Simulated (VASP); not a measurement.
# Rb2PdC2 (P-3m1) in VASP: notebook, part 2 of 2

VASP 6.6.1.

## 3. Electric field gradients, r2SCAN

POSCAR

```
Rb2PdC2
1.0
    5.3886753486      0.0000000000      0.0000000000
   -2.6943376743      4.6667297446      0.0000000000
    0.0000000000      0.0000000000      5.2718818200
Rb Pd C
2 1 2
Direct
    0.3333333333      0.6666666667      0.2804500200
    0.6666666667      0.3333333333      0.7195499800
    0.0000000000      0.0000000000      0.0000000000
    0.0000000000      0.0000000000      0.6198774500
    0.0000000000      0.0000000000      0.3801225500
```

INCAR.step1

```
SYSTEM = Rb2PdC2
PREC = Accurate
ENCUT = 520
ISMEAR = -1
SIGMA = 0.03
LREAL = .False.
LASPH = .True.
NELM = 100
NBANDS = 26
GGA = PE
ALGO = Normal
EDIFF = 1E-4
LWAVE = .True.
LCHARG = .False.
```

INCAR.step2

```
SYSTEM = Rb2PdC2
PREC = Accurate
ENCUT = 520
EDIFF = 1E-8
ISMEAR = -1
SIGMA = 0.03
LREAL = .False.
LASPH = .True.
NELM = 100
ALGO = Normal
ISIF = 2
LWAVE = .False.
LCHARG = .False.
METAGGA = R2SCAN
LMIXTAU = .True.
LEFG = .True.
NBANDS = 26
ISTART = 1
```

KPOINTS

```
regular mesh
0
Gamma
  5 5 4
  0 0 0
```

Potentials or basis: VASP PAW PBE potentials, release 64 (Rb_sv, Pd, C).

The run is started by

```sh
cat potpaw_PBE.64/Rb_sv/POTCAR potpaw_PBE.64/Pd/POTCAR potpaw_PBE.64/C/POTCAR > POTCAR
cp INCAR.step1 INCAR
mpirun -np 1 vasp_std > vasp.out
cp INCAR.step2 INCAR
mpirun -np 1 vasp_std > vasp.out
```

OUTCAR:

```text
SYSTEM = Rb2PdC2
   PREC = Accurate
   ENCUT = 520
   EDIFF = 1E-8
   ISMEAR = -1
   LREAL = .False.
   LASPH = .True.
   NELM = 100
   ISIF = 2
   METAGGA = R2SCAN
   ISTART = 1

 ion  position               nearest neighbor table
   1  0.333  0.667  0.280-   5 3.16   5 3.16   5 3.16   3 3.44   3 3.44   3 3.44   4 3.59   4 3.59
                             4 3.59   2 3.88   2 3.88   2 3.88   2 4.29   2 4.29   2 4.29
   2  0.667  0.333  0.720-   4 3.16   4 3.16   4 3.16   3 3.44   3 3.44   3 3.44   5 3.59   5 3.59
                             5 3.59   1 3.88   1 3.88   1 3.88   1 4.29   1 4.29   1 4.29
   3  0.000  0.000  0.000-   4 2.00   5 2.00   1 3.44   2 3.44   1 3.44   2 3.44   2 3.44   1 3.44

   4  0.000  0.000  0.620-   5 1.26   3 2.00   2 3.16   2 3.16   2 3.16   1 3.59   1 3.59   1 3.59

   5  0.000  0.000  0.380-   4 1.26   3 2.00   1 3.16   1 3.16   1 3.16   2 3.59   2 3.59   2 3.59

  LATTYP: Found a hexagonal cell.
 ALAT       =     5.3886753486
 C/A-ratio  =     0.9783261152

  Lattice vectors:

 A1 = (   5.3886753486,   0.0000000000,   0.0000000000)
 A2 = (  -2.6943376743,   4.6667297446,   0.0000000000)
[... 698 lines left out ...]
      0.00000      0.00000      3.26792         0.000000      0.000000      0.008507
      0.00000      0.00000      2.00396         0.000000     -0.000000     -0.008507
 -----------------------------------------------------------------------------------
    total drift:                                0.000000     -0.000000     -0.000000

  FREE ENERGIE OF THE ION-ELECTRON SYSTEM (eV)
  ---------------------------------------------------
  free  energy   TOTEN  =       -70.8951042581 eV

  energy  without entropy=      -70.8951042581  energy(sigma->0) =      -70.89510426

 Electric field gradients (V/A^2)
---------------------------------------------------------------------
 ion       V_xx      V_yy      V_zz      V_xy      V_xz      V_yz
---------------------------------------------------------------------
   1     -27.710   -27.710    55.420    -0.000    -0.000     0.000
   2     -27.710   -27.710    55.420    -0.000    -0.000     0.000
   3     175.205   175.203  -350.408    -0.002     0.000    -0.000
   4      30.247    30.247   -60.494    -0.000    -0.000     0.000
   5      30.247    30.247   -60.494    -0.000    -0.000     0.000
---------------------------------------------------------------------

 Electric field gradients after diagonalization (V/A^2)
 (convention: |V_zz| > |V_xx| > |V_yy|)
----------------------------------------------------------------------
 ion       V_xx      V_yy      V_zz     asymmetry (V_yy - V_xx)/ V_zz
----------------------------------------------------------------------
   1     -27.710   -27.710    55.420       0.000
   2     -27.710   -27.710    55.420       0.000
   3     175.206   175.202  -350.408       0.000
   4      30.247    30.247   -60.494       0.000
   5      30.247    30.247   -60.494       0.000
----------------------------------------------------------------------

           NMR quadrupolar parameters

 Cq : quadrupolar parameter    Cq=e*Q*V_zz/h
 eta: asymmetry parameters     (V_yy - V_xx)/ V_zz
 Q  : nuclear electric quadrupole moment in mb (millibarn)
----------------------------------------------------------------------
 ion       Cq(MHz)       eta       Q (mb)
----------------------------------------------------------------------
   1       0.134       0.000       1.000
   2       0.134       0.000       1.000
   3      -0.847       0.000       1.000
   4      -0.146       0.000       1.000
   5      -0.146       0.000       1.000
----------------------------------------------------------------------
```

Run time: 2.9 min. Hardware: 1 thread of AMD EPYC 9R45 (Zen 5), shared host; peak memory 0.25 GiB.

What came out:

| Quantity | Value |
| --- | --- |
| Free energy | -70.8951 eV |
| Pressure | 0.0 GPa |
| Largest force | 0.021 eV/Å |
| Band gap on the k mesh | 1.78 eV, direct |

Forces on the atoms (eV/Å):
```
Rb   0.000  0.000  0.021
Rb   0.000  0.000 -0.021
Pd   0.000  0.000  0.000
C    0.000  0.000  0.009
C    0.000  0.000 -0.009
```

Electric field gradients, principal values (V/Å²):
| atom | Vxx | Vyy | Vzz |
| --- | --- | --- | --- |
| 1 Rb | -27.710 | -27.710 | 55.420 |
| 2 Rb | -27.710 | -27.710 | 55.420 |
| 3 Pd | 175.202 | 175.206 | -350.408 |
| 4 C | 30.247 | 30.247 | -60.494 |
| 5 C | 30.247 | 30.247 | -60.494 |

Caveat: the PAW data sets were made with another functional, which shifts forces and pressure a little; an odd mesh through Γ misses points on the zone boundary, where band edges often lie. r2SCAN opens gaps a little over a GGA but as a rule still falls short of measured ones.
